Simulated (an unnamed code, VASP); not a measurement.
# Cross-check of ZnO between VASP and the unnamed code, part 2 of 2

One calculation is typed for both programs; each brings its own data sets. How far apart do they land? The cell is taken from a series of runs on this material, whose earlier steps may have relaxed, scaled, displaced or heated it; both programs get it as it stands.

VASP 6.6.1 and the unnamed code.

So far: Starting point; the unnamed code: relaxation of cell and atoms, PBEsol, pair 1.

### 3. VASP: relaxation of cell and atoms, PBEsol, pair 1

Level of this step: PBEsol; plane waves and PAW (Zn, O) (VASP).

The same cell, functional and mesh now go to VASP, with its own data sets.

Lines of VASP's logs that name or quote its potential files are left out.

The input, INCAR:

```
SYSTEM = ZnO
PREC = Accurate
ENCUT = 600
EDIFF = 1E-07
NELM = 120
ISMEAR = 0
SIGMA = 0.01
LREAL = .FALSE.
ALGO = Normal
GGA = PS
NBANDS = 44
LORBIT = 11
LWAVE = .FALSE.
LCHARG = .FALSE.
ISIF = 3
IBRION = 2
NSW = 80
EDIFFG = -0.005
LASPH = .TRUE.
GGA_COMPAT = .FALSE.
NELMIN = 4
EFERMI = MIDGAP
KPAR = 2
```

The input, POSCAR:

```
ZnO
1.0
    5.5150930000      0.0000000000      0.0000000000
    0.0000000000      5.5150930000      0.0000000000
    0.0000000000      0.0000000000      3.2419470000
Zn O
4 4
Direct
    0.1820364589      0.1820364589      0.4999998458
    0.8179635411      0.8179635411      0.4999998458
    0.6820363682      0.3179636318      0.0000000000
    0.3179636318      0.6820363682      0.0000000000
    0.8180454981      0.1819545019      0.4999998458
    0.1819545019      0.8180454981      0.4999998458
    0.6819544113      0.6819544113      0.0000000000
    0.3180455887      0.3180455887      0.0000000000
```

The input, KPOINTS:

```
Automatic mesh
0
Gamma
4 4 8
0 0 0
```

PAW data sets: Zn and O (PBE family, release 64).

Run with:

```
> mpirun -np 2 vasp_std
```

Numbers of over 12 decimals in the logs are rounded to 6 here.

The log of the run:

```text
[banner, memory and clock lines left out]
running    2 mpi-ranks, on    1 nodes
 distrk:  each k-point on    1 cores,    2 groups
 distr:  one band on    1 cores,    1 groups

 POSCAR found type information on POSCAR ZnO
 POSCAR found :  2 types and       8 ions
|                                                                             |
|               ----> ADVICE to this user running VASP <----                  |
|                                                                             |
|     You enforced a specific xc type in the INCAR file but a different       |
|     [... a line on the potential file left out ...]
|     I HOPE YOU KNOW WHAT YOU ARE DOING!                                     |
|                                                                             |

 LDA part: xc-table for (Slater+PW92), standard interpolation
 POSCAR, INCAR and KPOINTS ok, starting setup
 FFT: planning ... GRIDC
 FFT: planning ... GRID_SOFT
 FFT: planning ... GRID
 WAVECAR not read
 entering main loop
       N       E                     dE             d eps       ncg     rms          rms(c)
DAV:   1     0.793995004313E+03    0.79400E+03   -0.38277E+04  2648   0.260E+03
DAV:   2     0.849563634593E+02   -0.70904E+03   -0.67800E+03  2696   0.580E+02
DAV:   3    -0.370806972239E+02   -0.12204E+03   -0.11915E+03  2816   0.216E+02
DAV:   4    -0.442599666992E+02   -0.71793E+01   -0.71260E+01  3092   0.543E+01
DAV:   5    -0.443402849766E+02   -0.80318E-01   -0.80228E-01  2992   0.604E+00    0.203E+01
DAV:   6    -0.383073610614E+02    0.60329E+01   -0.19679E+01  4308   0.722E+01    0.130E+01
DAV:   7    -0.386762316067E+02   -0.36887E+00   -0.55629E+00  2788   0.189E+01    0.777E+00
DAV:   8    -0.387208422279E+02   -0.44611E-01   -0.18242E+00  3668   0.976E+00    0.276E+00
DAV:   9    -0.385707547149E+02    0.15009E+00   -0.40590E-01  4152   0.859E+00    0.633E-01
DAV:  10    -0.385776492710E+02   -0.68946E-02   -0.15112E-01  2768   0.214E+00    0.226E-01
DAV:  11    -0.385774462119E+02    0.20306E-03   -0.54004E-03  3084   0.519E-01    0.767E-02
DAV:  12    -0.385774942910E+02   -0.48079E-04   -0.36190E-04  3092   0.135E-01    0.442E-02
DAV:  13    -0.385775012699E+02   -0.69789E-05   -0.32533E-05  2900   0.389E-02    0.353E-02
DAV:  14    -0.385774821904E+02    0.19080E-04   -0.42632E-05  3280   0.440E-02    0.995E-03
DAV:  15    -0.385774812188E+02    0.97165E-06   -0.76291E-06  3236   0.179E-02    0.323E-03
DAV:  16    -0.385774812949E+02   -0.76148E-07   -0.24580E-07  2144   0.376E-03
   1 F= -.38577481E+02 E0= -.38577481E+02  d E =-.385775E+02
 curvature:   0.00 expect dE= 0.000E+00 dE for cont linesearch  0.000E+00
 trial: gam= 0.00000 g(F)=  0.394E-06 g(S)=  0.339E-02 ort = 0.000E+00 (trialstep = 0.100E+01)
 search vector abs. value=  0.339E-02
 bond charge predicted
       N       E                     dE             d eps       ncg     rms          rms(c)
DAV:   1    -0.386264899984E+02   -0.49009E-01   -0.71514E-01  3284   0.121E+01    0.160E+00
DAV:   2    -0.385836918285E+02    0.42798E-01   -0.16456E-01  3300   0.622E+00    0.585E-01
DAV:   3    -0.385798837461E+02    0.38081E-02   -0.25748E-03  3244   0.117E+00    0.332E-01
DAV:   4    -0.385783765284E+02    0.15072E-02   -0.16687E-03  3784   0.494E-01    0.300E-02
DAV:   5    -0.385784052066E+02   -0.28678E-04   -0.47428E-04  2860   0.179E-01    0.162E-02
DAV:   6    -0.385784058444E+02   -0.63779E-06   -0.24907E-05  3152   0.843E-02    0.464E-03
DAV:   7    -0.385784076066E+02   -0.17623E-05   -0.48716E-06  2928   0.249E-02    0.260E-03
DAV:   8    -0.385784074084E+02    0.19822E-06   -0.47117E-07  2796   0.822E-03    0.119E-03
DAV:   9    -0.385784074386E+02   -0.30203E-07   -0.10097E-07  1400   0.640E-03
   2 F= -.38578407E+02 E0= -.38578407E+02  d E =-.926144E-03
 trial-energy change:   -0.000926  1 .order   -0.000823   -0.003388    0.001741
 step:   0.6864(harm=  0.6605)  dis= 0.00003  next Energy=   -38.578677 (dE=-0.120E-02)
 bond charge predicted
       N       E                     dE             d eps       ncg     rms          rms(c)
DAV:   1    -0.385834324633E+02   -0.50251E-02   -0.70043E-02  3300   0.377E+00    0.504E-01
DAV:   2    -0.385791921878E+02    0.42403E-02   -0.16624E-02  3288   0.199E+00    0.182E-01
DAV:   3    -0.385788260777E+02    0.36611E-03   -0.25018E-04  3308   0.339E-01    0.103E-01
DAV:   4    -0.385786819537E+02    0.14412E-03   -0.17221E-04  3800   0.156E-01    0.102E-02
DAV:   5    -0.385786840900E+02   -0.21363E-05   -0.46070E-05  2916   0.568E-02    0.461E-03
DAV:   6    -0.385786839713E+02    0.11875E-06   -0.22096E-06  3032   0.272E-02    0.175E-03
DAV:   7    -0.385786837755E+02    0.19577E-06   -0.64899E-07  2640   0.579E-03    0.135E-03
DAV:   8    -0.385786837642E+02    0.11320E-07   -0.15255E-07  1500   0.263E-03
   3 F= -.38578684E+02 E0= -.38578684E+02  d E =-.120247E-02
 curvature:  -0.33 expect dE=-0.227E-05 dE for cont linesearch -0.111E-05
 trial: gam= 0.00000 g(F)=  0.700E-06 g(S)=  0.620E-05 ort =-0.107E-03 (trialstep = 0.937E+00)
 search vector abs. value=  0.690E-05
 reached required accuracy - stopping structural energy minimisation
```

Parts of OUTCAR (step 3):

```text
ion  position               nearest neighbor table
   1  0.182  0.182  0.500-   8 1.94   8 1.94   6 2.01   5 2.01   2 2.84
   2  0.818  0.818  0.500-   7 1.94   7 1.94   6 2.01   5 2.01   1 2.84
   3  0.682  0.318  0.000-   5 1.94   5 1.94   8 2.01   7 2.01   4 2.84
   4  0.318  0.682  0.000-   6 1.94   6 1.94   8 2.01   7 2.01   3 2.84
   5  0.818  0.182  0.500-   3 1.94   3 1.94   2 2.01   1 2.01
   6  0.182  0.818  0.500-   4 1.94   4 1.94   2 2.01   1 2.01
   7  0.682  0.682  0.000-   2 1.94   2 1.94   4 2.01   3 2.01
   8  0.318  0.318  0.000-   1 1.94   1 1.94   4 2.01   3 2.01

  LATTYP: Found a simple tetragonal cell.
 ALAT       =     5.5150930000
 C/A-ratio  =     0.5878317918

 Subroutine GETGRP returns: Found 16 space group operations
 (whereof  8 operations were pure point group operations)

The static configuration has the point symmetry D_2h.
 The point group associated with its full space group is D_4h.

 Found     30 irreducible k-points:

   k-points           NKPTS =     30   k-points in BZ     NKDIM =     30   number of bands    NBANDS=     44

   dimension x,y,z NGX =    48 NGY =   48 NGZ =   28
   dimension x,y,z NGXF=    96 NGYF=   96 NGZF=   56

   ENCUT  =  600.0 eV  44.10 Ry    6.64 a.u.  11.02 11.02  6.47*2*pi/ulx,y,z

   NELECT =      72.0000    total number of electrons

 k-points in reciprocal lattice and weights: Automatic mesh
   0.00000000  0.00000000  0.00000000       0.008
   0.25000000  0.00000000  0.00000000       0.031
   0.50000000  0.00000000  0.00000000       0.016
   0.25000000  0.25000000  0.00000000       0.031
   0.50000000  0.25000000  0.00000000       0.031
   0.50000000  0.50000000  0.00000000       0.008
   0.00000000  0.00000000  0.12500000       0.016
   0.25000000  0.00000000  0.12500000       0.062
   0.50000000  0.00000000  0.12500000       0.031
[...]
0.50000000  0.25000000  0.50000000       0.031
   0.50000000  0.50000000  0.50000000       0.008

 average (electrostatic) potential at core
       1 -35.9151       2 -35.9151       3 -35.9151       4 -35.9151       5 -73.4275
       6 -73.4275       7 -73.4275       8 -73.4275

 E-fermi :   1.2064

 k-point     1 :       0.0000    0.0000    0.0000
  band No.  band energies     occupation
    ...
     32      -0.0183      2.00000
     33       0.3793      2.00000
     34       0.6698      2.00000
     35       0.6699      2.00000
     36       0.8623      2.00000
     37       1.5504      0.00000
     38       6.0431      0.00000
     39       6.0431      0.00000
     40       7.6379      0.00000
     41       8.0590      0.00000
    ...

 k-point     2 :       0.2500    0.0000    0.0000
  band No.  band energies     occupation
    ...
     32       0.0703      2.00000
     33       0.1166      2.00000
     34       0.1580      2.00000
     35       0.5878      2.00000
     36       0.7397      2.00000
     37       2.5482      0.00000
     38       5.3294      0.00000
     39       6.2225      0.00000
     40       7.5464      0.00000
     41       8.4928      0.00000
    ...

 k-point     3 :       0.5000    0.0000    0.0000
  band No.  band energies     occupation
    ...
     32      -0.7377      2.00000
     33       0.3524      2.00000
     34       0.3524      2.00000
     35       0.4339      2.00000
     36       0.4339      2.00000
     37       3.9817      0.00000
     38       3.9817      0.00000
     39       6.8617      0.00000
     40       6.8617      0.00000
     41       8.9502      0.00000
    ...

  Total       -0.0023757     -0.0023757     -0.0318872      0.0000000      0.0000000      0.0000000
  in kB       -0.0383948     -0.0383948     -0.5153449      0.0000000      0.0000000      0.0000000
  external PRESSURE =      -0.1973782 kB  Pullay stress =       0.0000000 kB

  energy-cutoff  :      600.00
  volume of cell :       99.14
      direct lattice vectors                 reciprocal lattice vectors
     5.524121597  0.000000000  0.000000000     0.181024256  0.000000000  0.000000000
    -0.000000000  5.524121597  0.000000000     0.000000000  0.181024256  0.000000000
     0.000000000  0.000000000  3.248641904     0.000000000  0.000000000  0.307820939

 POSITION                                       TOTAL-FORCE (eV/Angst)
 -----------------------------------------------------------------------------------
      1.00562      1.00562      1.62432         0.000984      0.000984      0.000000
      4.51850      4.51850      1.62432        -0.000984     -0.000984      0.000000
      3.76769      1.75644      0.00000         0.000984     -0.000984      0.000000
      1.75644      3.76769      0.00000        -0.000984      0.000984      0.000000
      4.51898      1.00514      1.62432        -0.000920      0.000920      0.000000
      1.00514      4.51898      1.62432         0.000920     -0.000920      0.000000
      3.76720      3.76720      0.00000         0.000920      0.000920      0.000000
      1.75692      1.75692      0.00000        -0.000920     -0.000920      0.000000
 -----------------------------------------------------------------------------------
    total drift:                                0.001631     -0.001631      0.001190

  FREE ENERGIE OF THE ION-ELECTRON SYSTEM (eV)
  ---------------------------------------------------
  free  energy   TOTEN  =       -38.5786837642 eV

  energy  without entropy=      -38.5786837642  energy(sigma->0) =      -38.57868376

 reached required accuracy - stopping structural energy minimisation

 total charge
# of ion       s       p       d       tot
------------------------------------------
    1        0.467   0.494   9.905  10.866
    2        0.467   0.494   9.905  10.866
    3        0.467   0.494   9.905  10.866
    4        0.467   0.494   9.905  10.866
    5        1.541   3.442   0.000   4.982
    6        1.541   3.442   0.000   4.982
    7        1.541   3.442   0.000   4.982
    8        1.541   3.442   0.000   4.982
--------------------------------------------------
tot          8.030  15.744  39.619  63.393

[... 3 further parts left out ...]
```

CONTCAR:

```
ZnO
   1.00000000000000
     5.5241215969429360    0.0000000000000000    0.0000000000000000
    -0.0000000000000000    5.5241215969429360    0.0000000000000000
     0.0000000000000000    0.0000000000000000    3.2486419036544625
  Zn              O
     4     4
Direct
     0.1820425169042448    0.1820425169042448    0.4999998457999979
     0.8179574830957552    0.8179574830957552    0.4999998457999979
     0.6820424262042462    0.3179575737957538    0.0000000000000000
     0.3179575737957538    0.6820424262042462    0.0000000000000000
     0.8180450690459016    0.1819549309540985    0.4999998457999979
     0.1819549309540985    0.8180450690459016    0.4999998457999979
     0.6819548403540945    0.6819548403540945    0.0000000000000000
     0.3180451596459055    0.3180451596459055    0.0000000000000000
```

### 4. Comparison

Known differences besides the potentials themselves: fixed occupations in the unnamed code, narrow Gaussian smearing in VASP; the unnamed code makes its cores anew for this functional, VASP keeps those of its PBE data sets; the unnamed code adds a Pulay correction to the stress that steers its cell, VASP none. Total energies have different zeros and are not compared.

The two programs side by side:

```
                                         quantity  unnamed  VASP  difference
                                      volume (Å³)   98.64  99.14     -0.50 %
edge a after relaxation, in the typed setting (Å)   5.517  5.524     -0.12 %
edge c after relaxation, in the typed setting (Å)   3.241  3.249     -0.25 %
```

### 5. The unnamed code: relaxation of cell and atoms, PBEsol, pair 2

The relaxed volume is the usual yardstick between codes: in a stiff, nearly cubic crystal its relative difference is about their pressure difference at one cell divided by the bulk modulus.

The cell is taken from a series of runs on this material, whose earlier steps may have relaxed, scaled, displaced or heated it; both programs get it as it stands.

The input, input.yaml:

```yaml
crystal:
  lattice:
    - [5.51757007, 0.0, 0.0]
    - [0.0, 5.51757007, 0.0]
    - [0.0, 0.0, 3.25877877]
  atoms:
    - { symbol: Zn, position: [0.18197284, 0.18197284, 0.5] }
    - { symbol: Zn, position: [0.81802716, 0.81802716, 0.5] }
    - { symbol: Zn, position: [0.68197284, 0.31802716, 0.0] }
    - { symbol: Zn, position: [0.31802716, 0.68197284, 0.0] }
    - { symbol: O, position: [0.81724723, 0.18275277, 0.5] }
    - { symbol: O, position: [0.18275277, 0.81724723, 0.5] }
    - { symbol: O, position: [0.68275277, 0.68275277, 0.0] }
    - { symbol: O, position: [0.31724723, 0.31724723, 0.0] }
kpoints:
  mp_grid: { grid: [4, 4, 8] }
hamiltonian:
  xc: pbesol
  pseudopotentials: { kind: paw, paw: { folder: soft_1 }, xc_functional: pbe }
scf:
  occupations: { method: gaussian, width: 0.02 }
output:
  forces: true
  stress: true
  eigenvalues: true
  write_density: true
  write_potential: true
  elf: true
  volumetric_format: npy
basis:
  ecutwfc: 600.0
relax:
  adjacent_minimum: "off"
  f_tol: 0.005
  max_steps: 80
  cell: { stress_tol: 0.05 }
```

Run with:

```
> dft run input.yaml --threads 4 --pin off --max-ram 16384MiB --backend cpu --events-out ev --progress --plain --runs-dir out
```

The log of the run:

```text
[...]
Crystal: 8 atoms, lattice volume = 99.209 Å³
Basis set: ecut = 600 eV, 3309 PW (Γ), exchange–correlation on 90×90×54 points (8 copies of the dense FFT grid, shifted against one another)
Bands: 44, of which v1, the nominal top of the filled ones, is band 36 counted from 1 (35 counted from 0)
Symmetry: 16 space group operations
[...]
k-points: 30 of 128
[...]
- [0.0, 0.0, 3.241947]
  atoms:
    - { symbol: Zn, position: [0.182036, 0.182036, 0.5] }
    - { symbol: Zn, position: [0.817964, 0.817964, 0.5] }
    - { symbol: Zn, position: [0.682036, 0.317964, 0.0] }
    - { symbol: Zn, position: [0.317964, 0.682036, 0.0] }
    - { symbol: O, position: [0.818046, 0.181954, 0.5] }
    - { symbol: O, position: [0.181954, 0.818046, 0.5] }
    - { symbol: O, position: [0.681954, 0.681954, 0.0] }
    - { symbol: O, position: [0.318046, 0.318046, 0.0] }
[key lines of the parts left out:]
SCF converged after 5 iterations
Free energy (F): -15368.314564 eV
Fermi energy:    7.030425 eV
P = ⅓ Tr σ = 0.0270 GPa (0.270 kbar)
```

The job ended after 17 s (4 threads of Arm Neoverse V2, shared host; peak memory 0.6 GiB).

### 6. VASP: relaxation of cell and atoms, PBEsol, pair 2

The same cell, functional, mesh and smearing now go to VASP, with its own data sets.

Changes to INCAR since step 3:

```diff
@@ -6,3 +6,3 @@
 ISMEAR = 0
-SIGMA = 0.01
+SIGMA = 0.02
 LREAL = .FALSE.
```

The input, POSCAR:

```
ZnO
1.0
    5.5175700000      0.0000000000      0.0000000000
    0.0000000000      5.5175700000      0.0000000000
    0.0000000000      0.0000000000      3.2587790000
Zn O
4 4
Direct
    0.1819728612      0.1819728612      0.4999998466
    0.8180271388      0.8180271388      0.4999998466
    0.6819728612      0.3180271388      0.0000000000
    0.3180271388      0.6819728612      0.0000000000
    0.8172472665      0.1827527335      0.4999998466
    0.1827527335      0.8172472665      0.4999998466
    0.6827527335      0.6827527335      0.0000000000
    0.3172472665      0.3172472665      0.0000000000
```

KPOINTS is that of step 3.

Run with:

```
> mpirun -np 2 vasp_std
```

The log of the run:

```text
[banner, memory and clock lines left out]
running    2 mpi-ranks, on    1 nodes
[...]
[... a notice as in an earlier step ...]

 LDA part: xc-table for (Slater+PW92), standard interpolation
 POSCAR, INCAR and KPOINTS ok, starting setup
[...]
entering main loop
       N       E                     dE             d eps       ncg     rms          rms(c)
DAV:   1     0.791868587760E+03    0.79187E+03   -0.38477E+04  2648   0.257E+03
DAV:   2     0.869073061268E+02   -0.70496E+03   -0.67571E+03  2688   0.580E+02
DAV:   3    -0.370051993628E+02   -0.12391E+03   -0.12121E+03  2832   0.215E+02
DAV:   4    -0.442539848970E+02   -0.72488E+01   -0.71953E+01  3112   0.542E+01
[...]
DAV:  16    -0.385792489053E+02    0.96884E-06   -0.19410E-06  3152   0.145E-02    0.141E-03
DAV:  17    -0.385792488745E+02    0.30846E-07   -0.10109E-06  2632   0.582E-03    0.108E-03
DAV:  18    -0.385792488732E+02    0.13169E-08   -0.27321E-08  1424   0.162E-03
   1 F= -.38579249E+02 E0= -.38579249E+02  d E =-.385792E+02
[... from here on, the cycles between the ionic steps are left out ...]
   2 F= -.38579488E+02 E0= -.38579488E+02  d E =-.239377E-03
   3 F= -.38579489E+02 E0= -.38579489E+02  d E =-.240222E-03
   4 F= -.38579671E+02 E0= -.38579671E+02  d E =-.181927E-03
   5 F= -.38579877E+02 E0= -.38579877E+02  d E =-.387505E-03
[...]
reached required accuracy - stopping structural energy minimisation
```

OUTCAR, selected parts (step 6):

```text
  Total        0.0259408      0.0259408     -0.0038476     -0.0000000      0.0000000      0.0000000
  in kB        0.4193638      0.4193638     -0.0622015     -0.0000000      0.0000000      0.0000000
  external PRESSURE =       0.2588421 kB  Pullay stress =       0.0000000 kB

 POSITION                                       TOTAL-FORCE (eV/Angst)
 -----------------------------------------------------------------------------------
      1.00563      1.00563      1.62396         0.001678      0.001678      0.000000
      4.51832      4.51832      1.62396        -0.001678     -0.001678      0.000000
      3.76760      1.75635      0.00000         0.001678     -0.001678      0.000000
      1.75635      3.76760      0.00000        -0.001678      0.001678      0.000000
      4.51913      1.00482      1.62396        -0.002651      0.002651      0.000000
      1.00482      4.51913      1.62396         0.002651     -0.002651      0.000000
      3.76679      3.76679      0.00000         0.002651      0.002651      0.000000
      1.75716      1.75716      0.00000        -0.002651     -0.002651      0.000000
 -----------------------------------------------------------------------------------
    total drift:                               -0.000000     -0.000000      0.001184

  FREE ENERGIE OF THE ION-ELECTRON SYSTEM (eV)
  ---------------------------------------------------
  free  energy   TOTEN  =       -38.5798766008 eV

  energy  without entropy=      -38.5798766008  energy(sigma->0) =      -38.57987660

[... 2 parts as in an earlier step ...]

[... 2 further parts left out ...]
[key lines of the parts left out:]
E-fermi :   1.2095
```

### 7. Comparison

Compared:

```
                                         quantity  unnamed  VASP  difference
                                      volume (Å³)   98.61  99.11     -0.50 %
edge a after relaxation, in the typed setting (Å)   5.515  5.524     -0.16 %
edge c after relaxation, in the typed setting (Å)   3.242  3.248     -0.18 %
```

### 8. Summary of results

```
difference in volume (relaxation of cell and atoms, PBEsol, pair 1) : -0.50 %
difference in volume (relaxation of cell and atoms, PBEsol, pair 2) : -0.50 %
```

What this shows: The difference in volume is -0.50 % (relaxation of cell and atoms, PBEsol, pair 2), within the 1.2 % picked in this series as the mark of a large difference, as far as the stopping tolerances let one tell. Such differences can come from data sets, numerical settings and the points named under the comparisons, not from the functional's error against experiment.

[Lines on the potential files, build, host, timing and source positions are cut from VASP's logs without a mark.]

[Logs are printed without paths, hosts, clocks, repeated set-up lines and the standing remarks that a program may print on its own settings, such as how far it seeks lower states.]

[Hosts, paths, dates, database ids (printed as entryN), source tags and the programs' standing remarks are cut or masked in the printed files.]

[VASP runs that did not converge can be left out without a line of their own.]
